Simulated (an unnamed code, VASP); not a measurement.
# TaS2 in two plane-wave programs

Wanted: the spread between two codes on one cell, functional and k mesh. Of the first pair: The structure shown is the start of the unnamed-code relaxation below; VASP solves that cell, so the two are compared at the walk's first step.

Calculated with the unnamed code; plane waves, with VASP 6.6.1 beside it; revPBE.

**1. Starting point**

The cell holds 3 atoms: 1 Ta and 2 S. Its edges and angles: a = 3.322 Å, b = 3.322 Å, c = 29.973 Å, α = 90.0°, β = 90.0°, γ = 120.0°. Vacuum lies along c. The height across the vacuum is the one that the program set for its solve, not the one typed.

Coordinates:

```cif
data_structure
_symmetry_space_group_name_H-M 'P 1'
_symmetry_Int_Tables_number 1
_cell_length_a 3.3222
_cell_length_b 3.3222
_cell_length_c 29.9730
_cell_angle_alpha 90.000
_cell_angle_beta 90.000
_cell_angle_gamma 120.000
_cell_volume 286.49
loop_
_atom_site_label
_atom_site_type_symbol
_atom_site_fract_x
_atom_site_fract_y
_atom_site_fract_z
_atom_site_occupancy
Ta1 Ta 0.00000 0.00000 0.31631 1
S2 S 0.33333 0.66667 0.36780 1
S3 S 0.33333 0.66667 0.26482 1
```

**2. The unnamed code: relaxation, revPBE**

The unnamed code runs on its default PAW (the set named soft_2) files.

The two programs are compared at the cell with which this relaxation starts, whose forces are those of its first step.

The input, input.yaml:

```yaml
crystal:
  lattice:
    - [3.3221806614, 0.0, 0.0]
    - [-1.6610903307, 2.8770928488, 0.0]
    - [0.0, 0.0, 18.96166474]
  atoms:
    - { symbol: Ta, position: [0.0, 0.0, 0.5] }
    - { symbol: S, position: [0.3333333333, 0.6666666667, 0.58138777] }
    - { symbol: S, position: [0.3333333333, 0.6666666667, 0.41861223] }
  periodic: [true, true, false]
kpoints:
  mp_grid: { grid: [8, 8, 1] }
scf:
  occupations: { method: fermi_dirac, width: 0.05 }
hamiltonian:
  xc: revpbe
output:
  forces: true
  stress: true
relax:
  f_tol: 0.02
  max_steps: 50
  cell: {}
```

Started as:

```sh
$ dft run input.yaml --threads 1 --pin off --max-ram 4096MiB --backend cpu --events-out ev --progress --plain --runs-dir out
```

Numbers of over 12 decimals in the logs are rounded to 6 here.

What it wrote:

```text
Warning: crystal.periodic: the lattice vector that does not repeat stood 0.000° off the slab's normal, 18.962 Å along it as the deck builds it. The run solves the slab on a vector along the normal, 29.973 Å long, with every atom where it was (on the deck's vector they left 15.88 Å outside them, and the widest stretch free of ions among them is 1.54 Å). A fractional position that the run reports is one of the run's ce [...]
crystal.periodic: the lattice vector that does not repeat stood 0.000° off the slab's normal, 18.962 Å along it as the deck builds it. The run solves the slab on a vector along the normal, 29.973 Å long, with every atom where it was (on the deck's vector they left 15.88 Å outside them, and the widest stretch free of ions among them is 1.54 Å). A fractional position that the run reports is one of the run's cell, which [...]
Engine: dft, aarch64-unknown-linux-gnu
Pseudopotentials: kind: paw
Pseudopotential: Ta, paw, valence charge 13, recommended cutoff 420 eV (normal), Ta.paw
Pseudopotential: S, paw, valence charge 6, recommended cutoff 420 eV (normal), S.paw
Functional definition: revPBE
  parameter kappa = 1.245
  parameter beta = 0.066725
  exchange = pbe_x(kappa = kappa, mu = beta*pi^2/3)
  correlation = pbe_c(beta = beta)
Crystal: 3 atoms, lattice volume = 286.489 Å³
Basis set: ecut = 420 eV, 5693 PW (Γ), exchange–correlation on 48×48×432 points (8 copies of the dense FFT grid, shifted against one another)
Bands: 17, of which v1, the nominal top of the filled ones, is band 13 counted from 1 (12 counted from 0)
Symmetry: 12 space group operations
Space group: P-6m2 (ITA 187), of the structure as read, at distance tolerance 6.6e-5 Å
k-points: 10 of 64 (time reversal used)
Non-local potential: Ta, projectors of the file, l = 0: 3, l = 1: 2, l = 2: 2, l = 3: 1
Non-local potential: S, projectors of the file, l = 0: 2, l = 1: 2, l = 2: 2
PAW form: soft (Blöchl's): semilocal exchange-correlation on the pseudo side does not see the compensation charge
PAW frozen core: Ta, regenerated for the run's functional, and the local potential with it (the file was generated under x = pbe(κ = 0.804, μ = 0.219515), c = pbe(β = 0.066725))
PAW frozen core: S, regenerated for the run's functional, and the local potential with it (the file was generated under x = pbe(κ = 0.804, μ = 0.219515), c = pbe(β = 0.066725))
PAW one-centre angular grid: Ta, 590 points (default); XC on 64 Gauss nodes
PAW one-centre angular grid: S, 110 points (default); XC on 64 Gauss nodes
Initial density: superposition of atomic densities (neutral atoms: chi_scale 0, normalization atom), corrected by the library's trained network
Initial wavefunctions: pseudopotential atomic-orbital guess
Functional: x = revpbe(κ = 1.245, μ = 0.219515), c = pbe(β = 0.066725)
[...]
Crystal: 3 atoms, lattice volume = 293.153 Å³
Basis set: ecut = 420 eV, 5801 PW (Γ), exchange–correlation on 48×48×432 points (8 copies of the dense FFT grid, shifted against one another)
Initial density: handed on by an earlier stage of this run
Initial wavefunctions: those handed on with the density
iter 1 solved again at ethr=1.93e-4 eV; its pass at ethr=3.10e-3 eV (dr2=4.83e-2 eV) is discarded
SCF iter   1: F=—  HF=-11753.498587 eV  |F-HF|=—  |Δ(HF+E_count)|=         —  Δρ=2.06e-3  dr2=4.62e-2  ethr=1.93e-4  ⟨swp⟩=2.0  Hψ=1575  notcnv=0
preconditioner: auto → LDOS  [metal: Δε(μ)=0.041 eV  Ē_g=8.566 eV  σ=0.050 eV  W_gap=0.20  n_scr=16 (ndim 8)  ℏωp=8.9 eV  f_vac=0.766  D(μ)=3.24/eV (n_scr^D=12)  β→1.0]
SCF iter   2: F=—  HF=-11753.490870 eV  |F-HF|=—  |Δ(HF+E_count)|=   7.72e-3  Δρ=1.13e-3  dr2=3.63e-3  ethr=1.85e-4  ⟨swp⟩=2.6  Hψ=296  notcnv=0
SCF iter   3: F=—  HF=-11753.490824 eV  |F-HF|=—  |Δ(HF+E_count)|=   4.57e-5  Δρ=4.43e-4  dr2=1.67e-3  ethr=1.45e-5  ⟨swp⟩=3.0  Hψ=337  notcnv=0
SCF iter   4: F=—  HF=-11753.490728 eV  |F-HF|=—  |Δ(HF+E_count)|=   9.57e-5  Δρ=2.05e-4  dr2=4.64e-4  ethr=6.66e-6  ⟨swp⟩=2.5  Hψ=237  notcnv=0
SCF iter   5: F=—  HF=-11753.490683 eV  |F-HF|=—  |Δ(HF+E_count)|=   4.55e-5  Δρ=4.65e-5  dr2=1.39e-5  ethr=1.86e-6  ⟨swp⟩=2.6  Hψ=254  notcnv=0
SCF iter   6: F=—  HF=-11753.490653 eV  |F-HF|=—  |Δ(HF+E_count)|=   3.01e-5  Δρ=1.58e-5  dr2=1.24e-6  ethr=5.57e-8  ⟨swp⟩=3.3  Hψ=375  notcnv=0
SCF iter   7: F=-11753.490655 eV  HF=-11753.490654 eV  |F-HF|=4.83e-7  |Δ(HF+E_count)|=   1.50e-6  Δρ=5.81e-6  dr2=1.06e-7  ethr=1.20e-9  ⟨swp⟩=7.5  Hψ=846  notcnv=0
SCF 2 converged in 7 iterations: F = -11753.490655 eV  dr2 = 1.06e-7
relax step   2: F+E_penalty+E_count = -11753.49065461 eV  Δ(F+E_penalty+E_count) = -2.762e-2 eV  max|allowed force component| = 2.821e-1 eV/Å  Δτ_max = 0.0381 Å  P = -0.411 N/m  Ω = 293.153 Å³  energy of the carried Pulay correction = -2.233e-4 eV  fix = [c, alpha, beta]  reactions: c -0.000 N/m  (7 SCF iters, dr2 threshold 3.00e-7 eV, accepted)
[...]
relax step   3: F+E_penalty+E_count = -11753.49459864 eV  Δ(F+E_penalty+E_count) = -3.944e-3 eV  max|allowed force component| = 4.818e-2 eV/Å  Δτ_max = 0.0238 Å  P = -0.346 N/m  Ω = 295.189 Å³  energy of the carried Pulay correction = -2.905e-4 eV  fix = [c, alpha, beta]  reactions: c -0.000 N/m  (5 SCF iters, dr2 threshold 3.00e-7 eV, accepted)
[...]
relax step   4: F+E_penalty+E_count = -11753.49556050 eV  Δ(F+E_penalty+E_count) = -9.619e-4 eV  max|allowed force component| = 5.657e-3 eV/Å  Δτ_max = 0.0057 Å  P = +0.011 N/m  Ω = 293.473 Å³  energy of the carried Pulay correction = -2.339e-4 eV  fix = [c, alpha, beta]  reactions: c +0.000 N/m  (5 SCF iters, dr2 threshold 1.75e-7 eV, accepted)
[...]
relax step   5: F+E_penalty+E_count = -11753.49580800 eV  Δ(F+E_penalty+E_count) = -2.475e-4 eV  max|allowed force component| = 5.655e-3 eV/Å  Δτ_max = 0.0000 Å  P = +0.014 N/m  Ω = 293.473 Å³  fix = [c, alpha, beta]  reactions: c +0.000 N/m  stress off target by 1.43e-2 N/m on what of the cell is left free  SCF on the basis re-selected at this cell (its energy is not comparable with the rows above)  (6 SCF iters)
basis re-selected at this cell: Δ(F+E_penalty+E_count) = -2.475e-4 eV, ΔP = +0.003 N/m vs the last step (what re-selecting the basis moved, of the pressure what is left beyond the Pulay correction that the steps carried, after the strain that the cell walked since its last selection, with what the two solves' SCF thresholds leave and, on support functions, any second-order correction that the steps lacked; it is no m [...]
SCF converged after 6 iterations
Free energy (F): -11753.495808 eV
Harris-Foulkes:  -11753.495808 eV  (|F-HF|=1.84e-8)
Internal energy: -11753.471097 eV  (E = F + TS)
E sigma→0 (E₀):  -11753.483452 eV
Entropy (-TS):   -0.024711 eV (-8.237 meV/atom)
Fermi energy:    -5.832032 eV
--- Per-component energies (eV) ---
  E_band       = -577.138072
  E_kinetic    = 578.314076
  E_local      = -36246.529456  (includes V_loc(G=0)·N_el)
  E_nonlocal   = 69.486660
  E_hartree    = 17760.859140
  E_xc         = -413.073364
  E_vxc        = -378.468050  (∫ρ·V_xc dr)
  E_paw        = -9610.330340  (= ΣΔE_a)
  E_vpaw       = -121.659504  (= ΣTr[D̂ρ^β])
  E_aug_tail   = 0.000149  (compensation charges beyond the density's cutoff)
  E_ewald      = 16107.876339
  E_core_change = -0.074300  (= ΣΔE_core)
  E_smearing   = -0.024711  (= −TS)
  E_closure    = -0.000000  (closes the sum)
  Σ components = -11753.495808   (vs F -11753.495808, Δ=0.00e0)
--- Forces (eV/Å), atoms counted from 1 ---
  atom   1  Ta     0.00000000    -0.00000000     0.00000000
  atom   2  S      0.00000000    -0.00000000     0.00565496
  atom   3  S      0.00000000    -0.00000000    -0.00565496
  max |Σ_I F_I| component: 1.92e-16 eV/Å
--- 2D stress c σ (N/m, compression-positive) ---
        0.014326      -0.000000       0.000000
       -0.000000       0.014326       0.000000
        0.000000       0.000000       0.000000
  P = ½ c Tr σ = 0.0143 N/m
--- Relaxed structure (4 steps of the walk, 4 accepted, 1 SCFs on fresh bases) ---
  F+E_penalty+E_count = -11753.49580800 eV   max|allowed force component| = 5.655e-3 eV/Å   (the final SCF, on the basis selected at the relaxed cell)
  cell:  # Å, volume = 293.4726 Å³
    - [3.362431, 2.2343649626126507e-18, 0]
    - [-1.681216, 2.911951, 0]
    - [0, 0, 29.972990]
  atoms:
    - { symbol: Ta, position: [0, -2.878355989888596e-17, 0.316313] }
    - { symbol: S, position: [0.333333, 0.666667, 0.368467] }
    - { symbol: S, position: [0.333333, 0.666667, 0.264158] }
```

The job ended after 34 s (1 thread of Arm Neoverse N1, shared host; peak memory 0.42 GiB).

**3. VASP: single point, revPBE, start cell, pair 1**

The same cell, functional, mesh and smearing now go to VASP, with its own data sets.

Lines of VASP's logs that name or quote its potential files are left out.

The input, INCAR:

```
SYSTEM = TaS2
PREC = Accurate
ENCUT = 400
EDIFF = 1E-06
NELM = 120
ISMEAR = -1
SIGMA = 0.05
LREAL = .FALSE.
ALGO = Normal
GGA = RE
NBANDS = 17
LASPH = .TRUE.
LORBIT = 11
LWAVE = .FALSE.
LCHARG = .FALSE.
ISIF = 2
LDIPOL = .TRUE.
IDIPOL = 3
DIPOL = 0.5 0.5 0.316
LVHAR = .TRUE.
GGA_COMPAT = .FALSE.
NELMDL = -8
```

The input, POSCAR:

```
TaS2
1.0
    3.3221810000      0.0000000000      0.0000000000
   -1.6610900000      2.8770930000      0.0000000000
    0.0000000000      0.0000000000     29.9729900000
Ta S
1 2
Direct
    0.0000000000      0.0000000000      0.3163125200
    0.3333333333      0.6666666667      0.3678004596
    0.3333333333      0.6666666667      0.2648245804
```

The input, KPOINTS:

```
Automatic mesh
0
Gamma
8 8 1
0 0 0
```

The projector-augmented-wave data sets are Ta_pv and S (PBE family, release 64).

Started as:

```sh
$ mpirun -np 1 vasp_std
```

What it wrote:

```text
[banner, memory and clock lines left out]
running    1 mpi-ranks, on    1 nodes
 distrk:  each k-point on    1 cores,    1 groups
 distr:  one band on    1 cores,    1 groups

 POSCAR found type information on POSCAR TaS
 POSCAR found :  2 types and       3 ions
|                                                                             |
|               ----> ADVICE to this user running VASP <----                  |
|                                                                             |
|     You enforced a specific xc type in the INCAR file but a different       |
|     [... a line on the potential file left out ...]
|     I HOPE YOU KNOW WHAT YOU ARE DOING!                                     |
|                                                                             |

 LDA part: xc-table for (Slater+PW92), standard interpolation
 POSCAR, INCAR and KPOINTS ok, starting setup
 FFT: planning ... GRIDC
 FFT: planning ... GRID_SOFT
 FFT: planning ... GRID
 WAVECAR not read
 entering main loop
       N       E                     dE             d eps       ncg     rms          rms(c)
DAV:   1     0.125659939809E+03    0.12566E+03   -0.88684E+03   436   0.780E+02
DAV:   2    -0.915847826021E+01   -0.13482E+03   -0.13266E+03   463   0.181E+02
DAV:   3    -0.235961654234E+02   -0.14438E+02   -0.14272E+02   484   0.606E+01
DAV:   4    -0.238074451056E+02   -0.21128E+00   -0.21074E+00   509   0.885E+00
DAV:   5    -0.238125334300E+02   -0.50883E-02   -0.50838E-02   479   0.128E+00
DAV:   6    -0.238127425414E+02   -0.20911E-03   -0.20904E-03   495   0.248E-01
DAV:   7    -0.238127533938E+02   -0.10852E-04   -0.10853E-04   462   0.542E-02
DAV:   8    -0.238127540260E+02   -0.63221E-06   -0.63188E-06   478   0.127E-02    0.199E+01
DAV:   9    -0.223811155219E+02    0.14316E+01   -0.64112E+00   387   0.155E+01    0.105E+01
DAV:  10    -0.222823008487E+02    0.98815E-01   -0.97328E-01   415   0.570E+00    0.305E+00
DAV:  11    -0.222682451400E+02    0.14056E-01   -0.17175E-01   429   0.258E+00    0.116E+00
DAV:  12    -0.222649726115E+02    0.32725E-02   -0.94127E-03   494   0.668E-01    0.540E-01
DAV:  13    -0.222629053882E+02    0.20672E-02   -0.82147E-03   437   0.549E-01    0.113E-01
DAV:  14    -0.222624073334E+02    0.49805E-03   -0.82303E-04   478   0.183E-01    0.625E-02
[...]
DAV:  19    -0.222619720416E+02   -0.42081E-04   -0.36810E-06   414   0.957E-03    0.355E-03
DAV:  20    -0.222620218038E+02   -0.49762E-04   -0.26072E-06   402   0.641E-03    0.387E-03
DAV:  21    -0.222620376759E+02   -0.15872E-04   -0.10208E-06   386   0.330E-03    0.308E-03
DAV:  22    -0.222620578592E+02   -0.20183E-04   -0.11038E-06   319   0.348E-03    0.177E-03
DAV:  23    -0.222620606458E+02   -0.27866E-05   -0.66763E-08   348   0.123E-03    0.970E-04
DAV:  24    -0.222620660221E+02   -0.53763E-05   -0.23743E-07   349   0.136E-03    0.412E-04
DAV:  25    -0.222620671779E+02   -0.11558E-05   -0.23579E-08   317   0.622E-04    0.373E-04
DAV:  26    -0.222620681344E+02   -0.95650E-06   -0.14209E-08   262   0.427E-04
   1 F= -.22262068E+02 E0= -.22249891E+02  d E =-.243541E-01
```

[end of part 1 of 2]

[Lines on the potential files, build, host, timing and source positions are cut from VASP's logs without a mark.]

[Logs are printed without paths, hosts, clocks, repeated set-up lines and the standing remarks that a program may print on its own settings, such as how far it seeks lower states.]

[Hosts, paths, dates, database ids (printed as entryN), source tags and the programs' standing remarks are cut or masked in the printed files.]

[VASP runs that did not converge can be left out without a line of their own.]
